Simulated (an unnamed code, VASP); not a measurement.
## Si: VASP beside the unnamed code

```
CELL_PARAMETERS angstrom
2.60849 0.00000 0.00000
-1.30425 2.25902 0.00000
0.00000 0.00000 4.94152
ATOMIC_POSITIONS crystal
Si 0.00000 0.00000 0.00000
Si 0.00000 0.00000 0.50000
```

Alike in both runs: task single point; functional LDA; k mesh 12 × 12 × 8; occupations gaussian, width 0.15 eV; no spin polarisation.

|  | VASP | unnamed code |
| --- | --- | --- |
| version | VASP 6.6.1 | unnamed code |
| potentials or method | VASP PAW LDA potentials, release 64 (Si), cutoff 500 eV | scalar-relativistic, plane waves, PAW |
| valence electrons in the cell | 8 | 8 |

The unnamed code gave:

| Quantity | Value |
| --- | --- |
| gap on the k mesh at the Fermi level (eV) | none |
| pressure (GPa) | 0.0 |
| traceless stress, the component that is largest in VASP (GPa) | 0.66 |

**Question.** What did VASP give for the same quantities?

**Answer.** gap on the k mesh at the Fermi level (eV): none; pressure (GPa): 0.1; traceless stress, the component that is largest in VASP (GPa): 0.69.

LDA's correlation is that of Perdew and Zunger in VASP and of Perdew and Wang (1992) in the unnamed code. A gap of «none» marks a metal or a gap that the smearing closes.

Run times:

- unnamed code: 0.49 s of wall time on 2 threads of an Intel Xeon 6975P-C (Granite Rapids), started by `dft run input.yaml --threads 2 --pin off --max-ram 5120MiB --backend cpu --events-out ev --progress --plain --runs-dir out`.

Each time is that of a single run on a host shared with other jobs, which can slow it. A run may also have computed things that aren't shown. The unnamed code was a development build. These times show the scale of the cost.
